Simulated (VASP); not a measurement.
# Cs7Pb8Br23 (a cell with a defect) in VASP: single point with PBE

Aim: the single point of Cs7Pb8Br23 (a cell with a defect) with PBE.

Everything below comes from runs of VASP 6.6.1. Logs are shortened: lines on timing, memory, paths and dates and some standing lists are left out, and cuts for length are marked.

## Step 1: The cell of the first run

The cell holds a defect, 38 atoms: a = 11.740 Å, b = 11.740 Å, c = 11.740 Å, α = 90.00°, β = 90.00°, γ = 90.00°.

## Step 2: Single point, PBE

The input, INCAR:

```
PREC = Accurate ; ENCUT = 520
EDIFF = 1E-7 ; ISMEAR = -1
SIGMA = 0.02 ; LREAL = Auto
LASPH = True ; NELM = 100
ALGO = Normal ; ISIF = 2
LWAVE = False ; LCHARG = False
GGA = PE ; NBANDS = 193
KPAR = 2 ; NCORE = 2
```

The input, KPOINTS:

```
Automatic mesh
0
Gamma
  2 2 2
```

The input, POSCAR:

```
Cs7Pb8Br23
1.0
   11.7400000000      0.0000000000      0.0000000000
    0.0000000000     11.7400000000      0.0000000000
    0.0000000000      0.0000000000     11.7400000000
Cs Pb Br
7 8 23
Direct
    0.0000000000     -0.0173771924      0.5284998934
    0.0000000000      0.5284998934     -0.0173771924
    0.0000000000      0.5077832455      0.5077832455
    0.5000000000     -0.0139684881     -0.0139684881
    0.5000000000     -0.0164839431      0.5086283046
    0.5000000000      0.5086283046     -0.0164839431
    0.5000000000      0.5280375061      0.5280375061
    0.2664886123      0.2493067130      0.2493067130
    0.2473289515      0.2504612496      0.7486720620
    0.2473289515      0.7486720620      0.2504612496
    0.2481954605      0.7542622930      0.7542622930
    0.7335113877      0.2493067130      0.2493067130
    0.7526710485      0.2504612496      0.7486720620
    0.7526710485      0.7486720620      0.2504612496
    0.7518045395      0.7542622930      0.7542622930
    0.0000000000      0.2582165236      0.8155153043
    0.0000000000      0.8155153043      0.2582165236
    0.0000000000      0.7370060405      0.7370060405
    0.5000000000      0.3077652665      0.3077652665
    0.5000000000      0.2551578450      0.6843108183
    0.5000000000      0.6843108183      0.2551578450
    0.5000000000      0.7500433101      0.7500433101
    0.3146070686     -0.0016902169      0.2518026130
    0.2666245919      0.0017474327      0.7286368674
    0.1831044508      0.4913486884      0.2419112082
    0.2532857318      0.5011483383      0.7408255343
    0.6853929314     -0.0016902169      0.2518026130
    0.7333754081      0.0017474327      0.7286368674
    0.8168955492      0.4913486884      0.2419112082
    0.7467142682      0.5011483383      0.7408255343
    0.3146070686      0.2518026130     -0.0016902169
    0.1831044508      0.2419112082      0.4913486884
    0.2666245919      0.7286368674      0.0017474327
    0.2532857318      0.7408255343      0.5011483383
    0.6853929314      0.2518026130     -0.0016902169
    0.8168955492      0.2419112082      0.4913486884
    0.7333754081      0.7286368674      0.0017474327
    0.7467142682      0.7408255343      0.5011483383
```

Potentials or basis: VASP PAW PBE potentials, release 64 (Cs_sv, Pb_d, Br).

Launch:

```console
> cat potpaw_PBE.64/Cs_sv/POTCAR potpaw_PBE.64/Pb_d/POTCAR potpaw_PBE.64/Br/POTCAR > POTCAR
> mpirun -np 4 vasp_std > vasp.out
```

OUTCAR:

```text
PREC = Accurate
   ENCUT = 520
   EDIFF = 1E-7
   ISMEAR = -1
   LREAL = Auto
   LASPH = True
   NELM = 100
   ISIF = 2
   GGA = PE

 ion  position               nearest neighbor table
   1  0.000  0.983  0.528-
   2  0.000  0.528  0.983-
   3  0.000  0.508  0.508-
   4  0.500  0.986  0.986-
   5  0.500  0.984  0.509-
   6  0.500  0.509  0.984-
   7  0.500  0.528  0.528-
   8  0.266  0.249  0.249-  19 2.91  23 3.00  31 3.00  25 3.01  32 3.01
   9  0.247  0.250  0.749-  24 2.94  26 2.95  16 3.01  31 3.04  20 3.06  32 3.12
  10  0.247  0.749  0.250-  33 2.94  34 2.95  17 3.01  23 3.04  21 3.06  25 3.12
  11  0.248  0.754  0.754-  18 2.93  24 2.93  33 2.93  22 2.96  26 2.98  34 2.98
  12  0.734  0.249  0.249-  19 2.91  27 3.00  35 3.00  29 3.01  36 3.01
  13  0.753  0.250  0.749-  28 2.94  30 2.95  16 3.01  35 3.04  20 3.06  36 3.12
  14  0.753  0.749  0.250-  37 2.94  38 2.95  17 3.01  27 3.04  21 3.06  29 3.12
  15  0.752  0.754  0.754-  18 2.93  28 2.93  37 2.93  22 2.96  30 2.98  38 2.98
  16  0.000  0.258  0.816-   9 3.01  13 3.01
  17  0.000  0.816  0.258-  10 3.01  14 3.01
  18  0.000  0.737  0.737-  11 2.93  15 2.93
  19  0.500  0.308  0.308-   8 2.91  12 2.91
  20  0.500  0.255  0.684-   9 3.06  13 3.06
  21  0.500  0.684  0.255-  10 3.06  14 3.06
[... 15 lines left out ...]
  37  0.733  0.729  0.002-  15 2.93  14 2.94
  38  0.747  0.741  0.501-  14 2.95  15 2.98

  LATTYP: Found a simple cubic cell.
 ALAT       =    11.7400000000

  Lattice vectors:

 A1 = (  11.7400000000,   0.0000000000,   0.0000000000)
 A2 = (   0.0000000000,  11.7400000000,   0.0000000000)
 A3 = (   0.0000000000,   0.0000000000,  11.7400000000)

Analysis of symmetry for initial positions (statically):
=====================================================================
 Subroutine PRICEL returns:
 Original cell was already a primitive cell.

 Routine SETGRP: Setting up the symmetry group for a
 simple cubic supercell.

 Subroutine GETGRP returns: Found  4 space group operations
 (whereof  4 operations were pure point group operations)
 out of a pool of 48 trial point group operations.

The static configuration has the point symmetry C_2v.

Analysis of symmetry for dynamics (positions and initial velocities):
=====================================================================
 Subroutine PRICEL returns:
 Original cell was already a primitive cell.

 Routine SETGRP: Setting up the symmetry group for a
 simple cubic supercell.

 Subroutine GETGRP returns: Found  4 space group operations
 (whereof  4 operations were pure point group operations)
 out of a pool of 48 trial point group operations.

The dynamic configuration has the point symmetry C_2v.

 Subroutine INISYM returns: Found  4 space group operations
 (whereof  4 operations are pure point group operations),
 and found     1 'primitive' translations

----------------------------------------------------------------------------------------

                                     Primitive cell

  volume of cell :    1618.0960

  direct lattice vectors                    reciprocal lattice vectors
    11.740000000  0.000000000  0.000000000     0.085178876  0.000000000  0.000000000
     0.000000000 11.740000000  0.000000000     0.000000000  0.085178876  0.000000000
     0.000000000  0.000000000 11.740000000     0.000000000  0.000000000  0.085178876

  length of vectors
    11.740000000 11.740000000 11.740000000     0.085178876  0.085178876  0.085178876

  position of ions in fractional coordinates (direct lattice)
     0.000000000  0.982622808  0.528499893
     0.000000000  0.528499893  0.982622808
     0.000000000  0.507783246  0.507783246
     0.500000000  0.986031512  0.986031512
     0.500000000  0.983516057  0.508628305
     0.500000000  0.508628305  0.983516057
[... 30 lines left out ...]
     0.733375408  0.728636867  0.001747433
     0.746714268  0.740825534  0.501148338

  ion indices of the primitive-cell ions
   primitive index   ion index
                 1           1
                 2           2
                 3           3
                 4           4
                 5           5
                 6           6
[... 30 lines left out ...]
                37          37
                38          38

----------------------------------------------------------------------------------------

 KPOINTS: Automatic mesh

Automatic generation of k-mesh.
 Grid dimensions read from file:
 generate k-points for:    2    2    2

 Generating k-lattice:

  Cartesian coordinates                     Fractional coordinates (reciprocal lattice)
     0.042589438  0.000000000  0.000000000     0.500000000  0.000000000  0.000000000
     0.000000000  0.042589438  0.000000000     0.000000000  0.500000000  0.000000000
     0.000000000  0.000000000  0.042589438     0.000000000  0.000000000  0.500000000

  Length of vectors
     0.042589438  0.042589438  0.042589438

  Shift w.r.t. Gamma in fractional coordinates (k-lattice)
     0.000000000  0.000000000  0.000000000

 Subroutine IBZKPT returns following result:
 ===========================================

 Found      6 irreducible k-points:

 Following reciprocal coordinates:
            Coordinates               Weight
  0.000000  0.000000  0.000000      1.000000
  0.500000  0.000000  0.000000      1.000000
  0.000000  0.500000  0.000000      2.000000
  0.500000  0.500000  0.000000      2.000000
  0.000000  0.500000  0.500000      1.000000
  0.500000  0.500000  0.500000      1.000000
   k-points           NKPTS =      6   k-points in BZ     NKDIM =      6   number of bands    NBANDS=    193
   number of dos      NEDOS =    301   number of ions     NIONS =     38
   total plane-waves  NPLWV = 729000
   dimension x,y,z NGX =    90 NGY =   90 NGZ =   90
   dimension x,y,z NGXF=   180 NGYF=  180 NGZF=  180
   ions per type =               7   8  23
   NGX,Y,Z   is equivalent  to a cutoff of  12.74, 12.74, 12.74 a.u.
   NGXF,Y,Z  is equivalent  to a cutoff of  25.49, 25.49, 25.49 a.u.
 SYSTEM =  unknown system
   PREC   = accura    normal or accurate (medium, high low for compatibility)
   ISTART =      0    job   : 0-new  1-cont  2-samecut
   ICHARG =      2    charge: 1-file 2-atom 10-const
   ISPIN  =      1    spin polarized calculation?
   LNONCOLLINEAR =      F non collinear calculations
   LSORBIT =      F    spin-orbit coupling
   LASPH  =      T    aspherical Exc in radial PAW
   ENCUT  =  520.0 eV  38.22 Ry    6.18 a.u.  21.83 21.83 21.83*2*pi/ulx,y,z
   NELM   =    100;   NELMIN=  2; NELMDL= -5     # of ELM steps
   EDIFF  = 0.1E-06   stopping-criterion for ELM
   LREAL  =      T    real-space projection
   EDIFFG = 0.1E-05   stopping-criterion for IOM
   NSW    =      0    number of steps for IOM
   IBRION =     -1    ionic relax: 0-MD 1-quasi-New 2-CG
   NFREE  =      0    steps in history (QN), initial steepest desc. (CG)
   ISIF   =      2    stress and relaxation
   ISYM   =      2    0-nonsym 1-usesym 2-fastsym
   POTIM  = 0.5000    time-step for ionic-motion
   TEBEG  =    0.0;   TEEND  =   0.0 temperature during run
   PSTRESS=    0.0 pullay stress
   NELECT =     336.0000    total number of electrons
   NUPDOWN=      -1.0000    fix difference up-down
   EMIN   =  10.00;   EMAX   =-10.00  energy-range for DOS
   EFERMI =   0.00;   METHOD = LEGACY
   ISMEAR =    -1;   SIGMA  =   0.02  broadening in eV -4-tet -1-fermi 0-gaus
   EFERMI_NEDOS =   21; number of points for ismear=-14 and -15
   IALGO  =     38    algorithm
   IMIX   =      4    mixing-type and parameters
     AMIX     =   0.40;   BMIX     =  1.00
     AMIX_MAG =   1.60;   BMIX_MAG =  1.00
  volume/ion in A,a.u.               =      42.58       287.35
  Fermi-wavevector in a.u.,A,eV,Ry     =   0.969438  1.831971 12.786879  0.939809
  Thomas-Fermi vector in A             =   2.099490
   LORBIT       =      0    0 simple, 1 ext, 2 COOP (PROOUT), +10 PAW based schemes
   GGA     = PE    functional components
   LHFCALC =     F    Hartree Fock is set to
   AEXX    =    0.0000 exact exchange contribution
   IVDW    =     0    specifies the selected vdW correction
   LEPSILON=     F    determine dielectric tensor
   LRPA    =     F    only Hartree local field effects (RPA)
 non-spin polarized calculation
  energy-cutoff  :      520.00
  volume of cell :     1618.10
 maximum number of plane-waves:     43588
 NGX is ok and might be reduce to    90
   NGX = 43   NGY = 43   NGZ = 43

 number of electron     335.9999981 magnetization

 Free energy of the ion-electron system (eV)
  ---------------------------------------------------
  ext. energy  EPLUGINS =         0.00000000
  ---------------------------------------------------
  free energy    TOTEN  =      -120.37482023 eV

  energy without entropy =     -120.37482023  energy(sigma->0) =     -120.37482023

 E-fermi :   0.9699     XC(G=0):  -7.3484

 val. band max:        0.4836250444   @ k =   0.0000   0.0000   0.0000
 cond. band min:       2.2523207946   @ k =   0.0000   0.0000   0.0000
 fundamental gap:      1.7686957502
 Fermi energy:         0.9698753395

 k-point     1 :       0.0000    0.0000    0.0000
  band No.  band energies     occupation
      1     -20.3276      2.00000
      2     -20.3274      2.00000
      3     -20.2889      2.00000
      4     -20.2019      2.00000
      5     -20.2018      2.00000
      6     -20.2002      2.00000
[... 172 lines left out ...]
    179       3.2804      0.00000
    180       3.3591      0.00000

 k-point     2 :       0.5000    0.0000    0.0000
  band No.  band energies     occupation
      1     -20.3276      2.00000
      2     -20.3274      2.00000
      3     -20.2889      2.00000
      4     -20.2019      2.00000
      5     -20.2018      2.00000
      6     -20.2002      2.00000
[... 172 lines left out ...]
    179       4.0741      0.00000
    180       4.2038      0.00000

 k-point     3 :       0.0000    0.5000    0.0000
  band No.  band energies     occupation
      1     -20.3276      2.00000
      2     -20.3274      2.00000
      3     -20.2889      2.00000
      4     -20.2019      2.00000
      5     -20.2018      2.00000
      6     -20.2002      2.00000
[... 172 lines left out ...]
    179       4.0579      0.00000
    180       4.0945      0.00000

 k-point     4 :       0.5000    0.5000    0.0000
  band No.  band energies     occupation
      1     -20.3275      2.00000
      2     -20.3274      2.00000
      3     -20.2889      2.00000
      4     -20.2019      2.00000
      5     -20.2018      2.00000
      6     -20.2002      2.00000
[... 172 lines left out ...]
    179       4.1281      0.00000
    180       4.1655      0.00000

 k-point     5 :       0.0000    0.5000    0.5000
  band No.  band energies     occupation
      1     -20.3275      2.00000
      2     -20.3274      2.00000
      3     -20.2888      2.00000
      4     -20.2019      2.00000
      5     -20.2018      2.00000
      6     -20.2002      2.00000
[... 172 lines left out ...]
    179       4.1352      0.00000
    180       4.2025      0.00000

 k-point     6 :       0.5000    0.5000    0.5000
  band No.  band energies     occupation
      1     -20.3275      2.00000
      2     -20.3274      2.00000
      3     -20.2888      2.00000
      4     -20.2019      2.00000
      5     -20.2018      2.00000
      6     -20.2002      2.00000
[... 172 lines left out ...]
    179       4.1326      0.00000
    180       4.1988      0.00000
 [bands above 180 left out]

------------------------ aborting loop because EDIFF is reached ----------------------------------------

  FORCE on cell =-STRESS in cart. coord.  units (eV):
  Direction    XX          YY          ZZ          XY          YZ          ZX
  --------------------------------------------------------------------------------------
  -------------------------------------------------------------------------------------
  Total        6.0851900      8.9992663      8.9992663     -0.0000000     -0.8811608      0.0000000
  in kB        6.0253244      8.9107323      8.9107323     -0.0000000     -0.8724920      0.0000000
  external PRESSURE =       7.9489297 kB  Pullay stress =       0.0000000 kB

 VOLUME and BASIS-vectors are now :
 -----------------------------------------------------------------------------
  energy-cutoff  :      520.00
  volume of cell :     1618.10
      direct lattice vectors                 reciprocal lattice vectors
    11.740000000  0.000000000  0.000000000     0.085178876  0.000000000  0.000000000
     0.000000000 11.740000000  0.000000000     0.000000000  0.085178876  0.000000000
     0.000000000  0.000000000 11.740000000     0.000000000  0.000000000  0.085178876

 POSITION                                       TOTAL-FORCE (eV/Angst)
 -----------------------------------------------------------------------------------
      0.00000     11.53599      6.20459         0.000000     -0.001405      0.001399
      0.00000      6.20459     11.53599         0.000000      0.001399     -0.001405
      0.00000      5.96138      5.96138         0.000000      0.001999      0.001999
      5.87000     11.57601     11.57601         0.000000     -0.002246     -0.002246
      5.87000     11.54648      5.97130         0.000000     -0.001092      0.002467
      5.87000      5.97130     11.54648         0.000000      0.002467     -0.001092
[... 30 lines left out ...]
      8.60983      8.55420      0.02051         0.000456     -0.000038     -0.002671
      8.76643      8.69729      5.88348        -0.001170      0.002669     -0.001787
 -----------------------------------------------------------------------------------
    total drift:                                0.000000     -0.009286     -0.009286

  FREE ENERGIE OF THE ION-ELECTRON SYSTEM (eV)
  ---------------------------------------------------
  free  energy   TOTEN  =      -120.3748202280 eV

  energy  without entropy=     -120.3748202280  energy(sigma->0) =     -120.37482023
```

Wall time 12 min (4 MPI ranks of Intel Xeon 6975P-C (Granite Rapids), shared host); peak memory 1.1 GiB.

Results:

```yaml
Free_energy: -120.3748 eV
Pressure: 0.8 GPa
Largest_force: 0.010 eV/Å
Band_gap_on_the_k_mesh: 1.77 eV
```

Forces in eV/Å, atoms in the order of the input:
```
Cs   0.000 -0.001  0.001
Cs   0.000  0.001 -0.001
Cs   0.000  0.002  0.002
Cs   0.000 -0.002 -0.002
Cs   0.000 -0.001  0.002
Cs   0.000  0.002 -0.001
Cs   0.000 -0.004 -0.004
Pb   0.006 -0.001 -0.001
Pb  -0.008  0.001 -0.006
Pb  -0.008 -0.006  0.001
Pb   0.003  0.001  0.001
Pb  -0.006 -0.001 -0.001
Pb   0.008  0.001 -0.006
Pb   0.008 -0.006  0.001
Pb  -0.003  0.001  0.001
Br   0.000 -0.001  0.000
Br   0.000  0.000 -0.001
Br   0.000  0.000  0.000
Br   0.000  0.003  0.003
Br   0.000  0.001 -0.004
Br   0.000 -0.004  0.001
Br   0.000  0.005  0.005
Br  -0.005  0.004 -0.001
Br   0.000 -0.003  0.000
Br   0.002  0.004  0.000
Br   0.001 -0.002  0.003
Br   0.005  0.004 -0.001
Br   0.000 -0.003  0.000
Br  -0.002  0.004  0.000
Br  -0.001 -0.002  0.003
Br  -0.005 -0.001  0.004
Br   0.002  0.000  0.004
Br   0.000  0.000 -0.003
Br   0.001  0.003 -0.002
Br   0.005 -0.001  0.004
Br  -0.002  0.000  0.004
Br   0.000  0.000 -0.003
Br  -0.001  0.003 -0.002
```

Stress tensor (GPa, compression positive):
```
 0.60  0.00  0.00
 0.00  0.89 -0.09
 0.00 -0.09  0.89
```

Levels at points of the mesh, in eV from the valence-band top:
```csv
k point,band 166,band 167,band 168,band 169,band 170,band 171
"(0.00, 0.00, 0.00)",-0.57,-0.56,0.00,1.77,2.02,2.06
"(0.50, 0.00, 0.00)",-0.90,-0.46,-0.35,2.03,2.03,2.20
"(0.00, 0.50, 0.00)",-0.86,-0.62,-0.32,1.82,2.22,2.24
"(0.50, 0.50, 0.00)",-0.93,-0.79,-0.66,2.06,2.22,2.42
"(0.00, 0.50, 0.50)",-0.88,-0.87,-0.79,1.87,2.40,2.46
"(0.50, 0.50, 0.50)",-1.18,-1.12,-1.11,2.09,2.94,3.35
```

Caveat: spin-orbit coupling is left out, which moves the levels of the heavy elements.
